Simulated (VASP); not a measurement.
# YPO4 (I4_1/amd) in VASP: further runs

One crystal, YPO4, is run at these levels: PBEsol; tasks: single point.

Program: VASP 6.6.1. These are calculated values, not measurements. Logs are shortened: lines on timing, memory, paths and dates and some standing lists are left out, and cuts for length are marked.

## Step 1: The structure

It takes space group I4_1/amd (No. 141, tetragonal). The conventional cell has a = 6.891 Å, b = 6.891 Å, c = 6.001 Å, α = 90.00°, β = 90.00°, γ = 90.00°. Y (site symmetry -4m2) has 8 O at 2.30 to 2.37 Å as nearest neighbours. P (site symmetry -4m2) is surrounded by 4 O at 1.55 Å. O (site symmetry m) is surrounded by 1 P at 1.55 Å.

## Step 2: Single point, PBEsol

Input file INCAR:

```
  PREC = Accurate
  ENCUT = 520
  EDIFF = 1E-6
  ISMEAR = 0
  SIGMA = 0.02
  LREAL = False
  LASPH = True
  NELM = 100
  ALGO = Fast
  ISIF = 2
  LWAVE = False
  LCHARG = False
  GGA = PS
  NBANDS = 52
```

Input file KPOINTS:

```
regular mesh
0
Gamma
  6 6 6
```

Input file POSCAR:

```
YPO4
1.0
   -3.4454798913      3.4454798913      3.0006119745
    3.4454798913     -3.4454798913      3.0006119745
    3.4454798913      3.4454798913     -3.0006119745
Y P O
2 2 8
Direct
    0.7500000000      0.2500000000      0.5000000000
    0.0000000000      0.0000000000      0.0000000000
    0.5000000000      0.5000000000      0.0000000000
    0.2500000000      0.7500000000      0.5000000000
    0.1633251932      0.3387743018      0.8245508914
    0.0887743018      0.7642234104      0.6754491086
    0.5142234104      0.3387743018      0.1754491086
    0.0887743018      0.4133251932      0.3245508914
    0.5866748068      0.9112256982      0.6754491086
    0.6612256982      0.8366748068      0.1754491086
    0.2357765896      0.9112256982      0.3245508914
    0.6612256982      0.4857765896      0.8245508914
```

Potentials or basis: VASP PAW PBE potentials, release 64 (Y_sv, P, O).

The run is started by

```console
> cat potpaw_PBE.64/Y_sv/POTCAR potpaw_PBE.64/P/POTCAR potpaw_PBE.64/O/POTCAR > POTCAR
> mpirun -np 1 vasp_std > vasp.out
```

OUTCAR:

```text
PREC = Accurate
   ENCUT = 520
   EDIFF = 1E-6
   ISMEAR = 0
   LREAL = False
   LASPH = True
   NELM = 100
   ISIF = 2
   GGA = PS

 ion  position               nearest neighbor table
   1  0.750  0.250  0.500-   5 2.30   7 2.30  10 2.30  12 2.30   9 2.37   6 2.37   8 2.37  11 2.37
                             4 3.00   4 3.00   2 3.76   2 3.76   2 3.76   2 3.76
   2  0.000  0.000  0.000-   6 2.30   8 2.30   9 2.30  11 2.30   7 2.37  10 2.37   5 2.37  12 2.37
                             3 3.00   3 3.00   1 3.76   1 3.76   1 3.76   1 3.76
   3  0.500  0.500  0.000-   5 1.55   7 1.55  10 1.55  12 1.55   2 3.00   2 3.00
   4  0.250  0.750  0.500-   6 1.55   8 1.55   9 1.55  11 1.55   1 3.00   1 3.00
   5  0.163  0.339  0.825-   3 1.55   1 2.30   2 2.37
   6  0.089  0.764  0.675-   4 1.55   2 2.30   1 2.37
   7  0.514  0.339  0.175-   3 1.55   1 2.30   2 2.37
   8  0.089  0.413  0.325-   4 1.55   2 2.30   1 2.37
   9  0.587  0.911  0.675-   4 1.55   2 2.30   1 2.37
  10  0.661  0.837  0.175-   3 1.55   1 2.30   2 2.37
  11  0.236  0.911  0.325-   4 1.55   2 2.30   1 2.37
  12  0.661  0.486  0.825-   3 1.55   1 2.30   2 2.37

  LATTYP: Found a body centered tetragonal cell.
 ALAT       =     6.8909597826
 C/A-ratio  =     0.8708836125

  Lattice vectors:

 A1 = (  -3.4454798913,   3.4454798913,   3.0006119745)
 A2 = (   3.4454798913,  -3.4454798913,   3.0006119745)
 A3 = (   3.4454798913,   3.4454798913,  -3.0006119745)

Analysis of symmetry for initial positions (statically):
=====================================================================
 Subroutine PRICEL returns:
 Original cell was already a primitive cell.

 Routine SETGRP: Setting up the symmetry group for a
 body centered tetragonal supercell.

 Subroutine GETGRP returns: Found 16 space group operations
 (whereof  8 operations were pure point group operations)
 out of a pool of 16 trial point group operations.

The static configuration has the point symmetry D_2d.
 The point group associated with its full space group is D_4h.

Analysis of symmetry for dynamics (positions and initial velocities):
=====================================================================
 Subroutine PRICEL returns:
 Original cell was already a primitive cell.

 Routine SETGRP: Setting up the symmetry group for a
 body centered tetragonal supercell.

 Subroutine GETGRP returns: Found 16 space group operations
 (whereof  8 operations were pure point group operations)
 out of a pool of 16 trial point group operations.

The dynamic configuration has the point symmetry D_2d.
 The point group associated with its full space group is D_4h.

 Subroutine INISYM returns: Found 16 space group operations
 (whereof  8 operations are pure point group operations),
 and found     1 'primitive' translations

----------------------------------------------------------------------------------------

                                     Primitive cell

  volume of cell :     142.4850

  direct lattice vectors                    reciprocal lattice vectors
    -3.445479891  3.445479891  3.000611974     0.000000000  0.145117666  0.166632675
     3.445479891 -3.445479891  3.000611974     0.145117666  0.000000000  0.166632675
     3.445479891  3.445479891 -3.000611974     0.145117666  0.145117666  0.000000000

  length of vectors
     5.722441401  5.722441401  5.722441401     0.220965123  0.220965123  0.205227371

  position of ions in fractional coordinates (direct lattice)
     0.750000000  0.250000000  0.500000000
     0.000000000  0.000000000  0.000000000
     0.500000000  0.500000000  0.000000000
     0.250000000  0.750000000  0.500000000
     0.163325193  0.338774302  0.824550891
     0.088774302  0.764223410  0.675449109
     0.514223410  0.338774302  0.175449109
     0.088774302  0.413325193  0.324550891
     0.586674807  0.911225698  0.675449109
     0.661225698  0.836674807  0.175449109
     0.235776590  0.911225698  0.324550891
     0.661225698  0.485776590  0.824550891

  ion indices of the primitive-cell ions
   primitive index   ion index
                 1           1
                 2           2
                 3           3
                 4           4
                 5           5
                 6           6
                 7           7
                 8           8
                 9           9
                10          10
                11          11
                12          12

----------------------------------------------------------------------------------------

 KPOINTS: regular mesh

Automatic generation of k-mesh.
 Grid dimensions read from file:
 generate k-points for:    6    6    6

 Generating k-lattice:

  Cartesian coordinates                     Fractional coordinates (reciprocal lattice)
     0.000000000  0.024186278  0.027772113     0.166666667 -0.000000000  0.000000000
     0.024186278  0.000000000  0.027772113    -0.000000000  0.166666667  0.000000000
     0.024186278  0.024186278  0.000000000     0.000000000  0.000000000  0.166666667

  Length of vectors
     0.036827520  0.036827520  0.034204562

  Shift w.r.t. Gamma in fractional coordinates (k-lattice)
     0.000000000  0.000000000  0.000000000

 Subroutine IBZKPT returns following result:
 ===========================================

 Found     30 irreducible k-points:

 Following reciprocal coordinates:
            Coordinates               Weight
  0.000000  0.000000  0.000000      1.000000
  0.166667  0.000000  0.000000      8.000000
  0.333333  0.000000 -0.000000      8.000000
  0.500000  0.000000  0.000000      4.000000
  0.166667  0.166667 -0.000000      8.000000
  0.333333  0.166667  0.000000     16.000000
[... 16 lines left out ...]
 -0.333333 -0.333333  0.166667      8.000000
 -0.166667 -0.333333  0.166667      8.000000
 [... further k-points ...]
   k-points           NKPTS =     30   k-points in BZ     NKDIM =     30   number of bands    NBANDS=     52
   number of dos      NEDOS =    301   number of ions     NIONS =     12
   total plane-waves  NPLWV = 110592
   dimension x,y,z NGX =    48 NGY =   48 NGZ =   48
   dimension x,y,z NGXF=    96 NGYF=   96 NGZF=   96
   ions per type =               2   2   8
   NGX,Y,Z   is equivalent  to a cutoff of  13.94, 13.94, 13.94 a.u.
   NGXF,Y,Z  is equivalent  to a cutoff of  27.89, 27.89, 27.89 a.u.
 SYSTEM =  unknown system
   PREC   = accura    normal or accurate (medium, high low for compatibility)
   ISTART =      0    job   : 0-new  1-cont  2-samecut
   ICHARG =      2    charge: 1-file 2-atom 10-const
   ISPIN  =      1    spin polarized calculation?
   LNONCOLLINEAR =      F non collinear calculations
   LSORBIT =      F    spin-orbit coupling
   LASPH  =      T    aspherical Exc in radial PAW
   ENCUT  =  520.0 eV  38.22 Ry    6.18 a.u.  10.64 10.64 10.64*2*pi/ulx,y,z
   NELM   =    100;   NELMIN=  2; NELMDL= -5     # of ELM steps
   EDIFF  = 0.1E-05   stopping-criterion for ELM
   LREAL  =      F    real-space projection
   EDIFFG = 0.1E-04   stopping-criterion for IOM
   NSW    =      0    number of steps for IOM
   IBRION =     -1    ionic relax: 0-MD 1-quasi-New 2-CG
   NFREE  =      0    steps in history (QN), initial steepest desc. (CG)
   ISIF   =      2    stress and relaxation
   ISYM   =      2    0-nonsym 1-usesym 2-fastsym
   POTIM  = 0.5000    time-step for ionic-motion
   TEBEG  =    0.0;   TEEND  =   0.0 temperature during run
   PSTRESS=    0.0 pullay stress
   NELECT =      80.0000    total number of electrons
   NUPDOWN=      -1.0000    fix difference up-down
   EMIN   =  10.00;   EMAX   =-10.00  energy-range for DOS
   EFERMI =   0.00;   METHOD = LEGACY
   ISMEAR =     0;   SIGMA  =   0.02  broadening in eV -4-tet -1-fermi 0-gaus
   EFERMI_NEDOS =   21; number of points for ismear=-14 and -15
   IALGO  =     68    algorithm
   IMIX   =      4    mixing-type and parameters
     AMIX     =   0.40;   BMIX     =  1.00
     AMIX_MAG =   1.60;   BMIX_MAG =  1.00
  volume/ion in A,a.u.               =      11.87        80.13
  Fermi-wavevector in a.u.,A,eV,Ry     =   1.350564  2.552195 24.817330  1.824022
  Thomas-Fermi vector in A             =   2.478058
   LORBIT       =      0    0 simple, 1 ext, 2 COOP (PROOUT), +10 PAW based schemes
   GGA     = PS    functional components
   LHFCALC =     F    Hartree Fock is set to
   AEXX    =    0.0000 exact exchange contribution
   IVDW    =     0    specifies the selected vdW correction
   LEPSILON=     F    determine dielectric tensor
   LRPA    =     F    only Hartree local field effects (RPA)
 non-spin polarized calculation
 RMM-DIIS sequential band-by-band and
 Gauss-broadening in eV      SIGMA  =   0.02
  energy-cutoff  :      520.00
  volume of cell :      142.49
 maximum number of plane-waves:      3867
 NGX is ok and might be reduce to    48
   NGX = 21   NGY = 21   NGZ = 21

 number of electron      79.9999996 magnetization

 Free energy of the ion-electron system (eV)
  ---------------------------------------------------
  ext. energy  EPLUGINS =         0.00000000
  ---------------------------------------------------
  free energy    TOTEN  =      -104.21594340 eV

  energy without entropy =     -104.21594340  energy(sigma->0) =     -104.21594340

 E-fermi :   2.4240     XC(G=0): -10.7335

 val. band max:        2.2276264041   @ k =   0.0000   0.0000   0.0000
 cond. band min:       8.1889087978   @ k =  -0.3333   0.3333   0.0000
 fundamental gap:      5.9612823938
 Fermi energy:         2.4239889827

 k-point     1 :       0.0000    0.0000    0.0000
  band No.  band energies     occupation
      1     -37.4576      2.00000
      2     -37.4198      2.00000
      3     -18.2636      2.00000
      4     -18.1484      2.00000
      5     -18.1327      2.00000
      6     -18.1327      2.00000
[... 44 lines left out ...]
     51      11.1282      0.00000
     52      12.1468      0.00000

 k-point     2 :       0.1667    0.0000    0.0000
  band No.  band energies     occupation
      1     -37.4557      2.00000
      2     -37.4216      2.00000
      3     -18.6406      2.00000
      4     -18.3211      2.00000
      5     -18.1348      2.00000
      6     -18.0497      2.00000
[... 44 lines left out ...]
     51      11.0796      0.00000
     52      12.0327      0.00000

 k-point     3 :       0.3333    0.0000   -0.0000
  band No.  band energies     occupation
      1     -37.4510      2.00000
      2     -37.4261      2.00000
      3     -18.9081      2.00000
      4     -18.6214      2.00000
      5     -18.1388      2.00000
      6     -17.9172      2.00000
[... 44 lines left out ...]
     51      11.3909      0.00000
     52      11.6346      0.00000
[... 1046 lines left out ...]
 k-point    23 :      -0.3333   -0.3333    0.1667
  band No.  band energies     occupation
      1     -37.4466      2.00000
      2     -37.4305      2.00000
      3     -18.9065      2.00000
      4     -18.5661      2.00000
      5     -18.1289      2.00000
      6     -18.0601      2.00000
[... 44 lines left out ...]
     51      11.8627      0.00000
     52      12.0314      0.00000

 k-point    24 :      -0.1667   -0.3333    0.1667
  band No.  band energies     occupation
      1     -37.4509      2.00000
      2     -37.4261      2.00000
      3     -18.9777      2.00000
      4     -18.6103      2.00000
      5     -18.1412      2.00000
      6     -18.0763      2.00000
[... 44 lines left out ...]
     51      11.1828      0.00000
     52      11.9268      0.00000

 [... further k-points ...]

------------------------ aborting loop because EDIFF is reached ----------------------------------------

  FORCE on cell =-STRESS in cart. coord.  units (eV):
  Direction    XX          YY          ZZ          XY          YZ          ZX
  --------------------------------------------------------------------------------------
  -------------------------------------------------------------------------------------
  Total       -0.1954964     -0.1954964      0.0870863      0.0000000      0.0000000      0.0000000
  in kB       -2.1982653     -2.1982653      0.9792441      0.0000000      0.0000000      0.0000000
  external PRESSURE =      -1.1390955 kB  Pullay stress =       0.0000000 kB

 VOLUME and BASIS-vectors are now :
 -----------------------------------------------------------------------------
  energy-cutoff  :      520.00
  volume of cell :      142.49
      direct lattice vectors                 reciprocal lattice vectors
    -3.445479891  3.445479891  3.000611974     0.000000000  0.145117666  0.166632675
     3.445479891 -3.445479891  3.000611974     0.145117666  0.000000000  0.166632675
     3.445479891  3.445479891 -3.000611974     0.145117666  0.145117666  0.000000000

 POSITION                                       TOTAL-FORCE (eV/Angst)
 -----------------------------------------------------------------------------------
     -0.00000      3.44548      1.50031         0.000000      0.000000      0.000000
      0.00000      0.00000      0.00000        -0.000000      0.000000      0.000000
      0.00000      0.00000      3.00061         0.000000      0.000000      0.000000
      3.44548     -0.00000      1.50031         0.000000      0.000000      0.000000
      3.44548      2.23647     -0.96755        -0.000000     -0.022596     -0.004973
      4.65449      0.00000      0.53275         0.022596      0.000000     -0.004973
      0.00000      1.20901      2.03306         0.000000      0.022596     -0.004973
      2.23647      0.00000      0.53275        -0.022596      0.000000     -0.004973
      3.44548      1.20901      2.46786         0.000000      0.022596      0.004973
      1.20901      0.00000      3.96816         0.022596      0.000000      0.004973
      3.44548     -1.20901      2.46786         0.000000     -0.022596      0.004973
      2.23647      3.44548      0.96755        -0.022596      0.000000      0.004973
 -----------------------------------------------------------------------------------
    total drift:                                0.000000      0.000000     -0.000000

  FREE ENERGIE OF THE ION-ELECTRON SYSTEM (eV)
  ---------------------------------------------------
  free  energy   TOTEN  =      -104.2159434031 eV

  energy  without entropy=     -104.2159434031  energy(sigma->0) =     -104.21594340
```

It took 4.9 min on 1 thread of Intel Xeon 6975P-C (Granite Rapids), shared host; peak memory 0.44 GiB.

Results:

```yaml
Free_energy: -104.2159 eV
Pressure: -0.1 GPa
Largest_force: 0.023 eV/Å
Band_gap_on_the_k_mesh: 5.96 eV, indirect (least direct gap 6.04 eV)
```

Forces in eV/Å, atoms in the order of the input:
```
Y    0.000  0.000  0.000
Y    0.000  0.000  0.000
P    0.000  0.000  0.000
P    0.000  0.000  0.000
O    0.000 -0.023 -0.005
O    0.023  0.000 -0.005
O    0.000  0.023 -0.005
O   -0.023  0.000 -0.005
O    0.000  0.023  0.005
O    0.023  0.000  0.005
O    0.000 -0.023  0.005
O   -0.023  0.000  0.005
```

Stress tensor (GPa, compression positive):
```
-0.22  0.00  0.00
 0.00 -0.22  0.00
 0.00  0.00  0.10
```

Levels at points of the mesh, in eV from the valence-band top:
```
           k point  band 36  band 37  band 38  band 39  band 40  band 41  band 42  band 43  band 44  band 45
(0.00, 0.00, 0.00)    -0.74    -0.53    -0.53    -0.51     0.00     6.04     6.28     7.05     7.32     7.34
(0.50, 0.00, 0.00)    -1.11    -0.84    -0.81    -0.20    -0.14     6.38     6.52     7.02     7.11     7.70
(0.50, 0.50, 0.00)    -0.77    -0.76    -0.76    -0.47    -0.47     6.05     6.05     7.10     7.10     7.15
(0.50, 0.50, 0.50)    -1.07    -1.06    -1.06    -0.68    -0.68     6.83     6.83     7.17     7.17     7.58
```

Caveat: the PAW data sets were made with another functional, which shifts forces and pressure a little. A k mesh can miss the band edges.

(Part 1 of 2 ends here.)
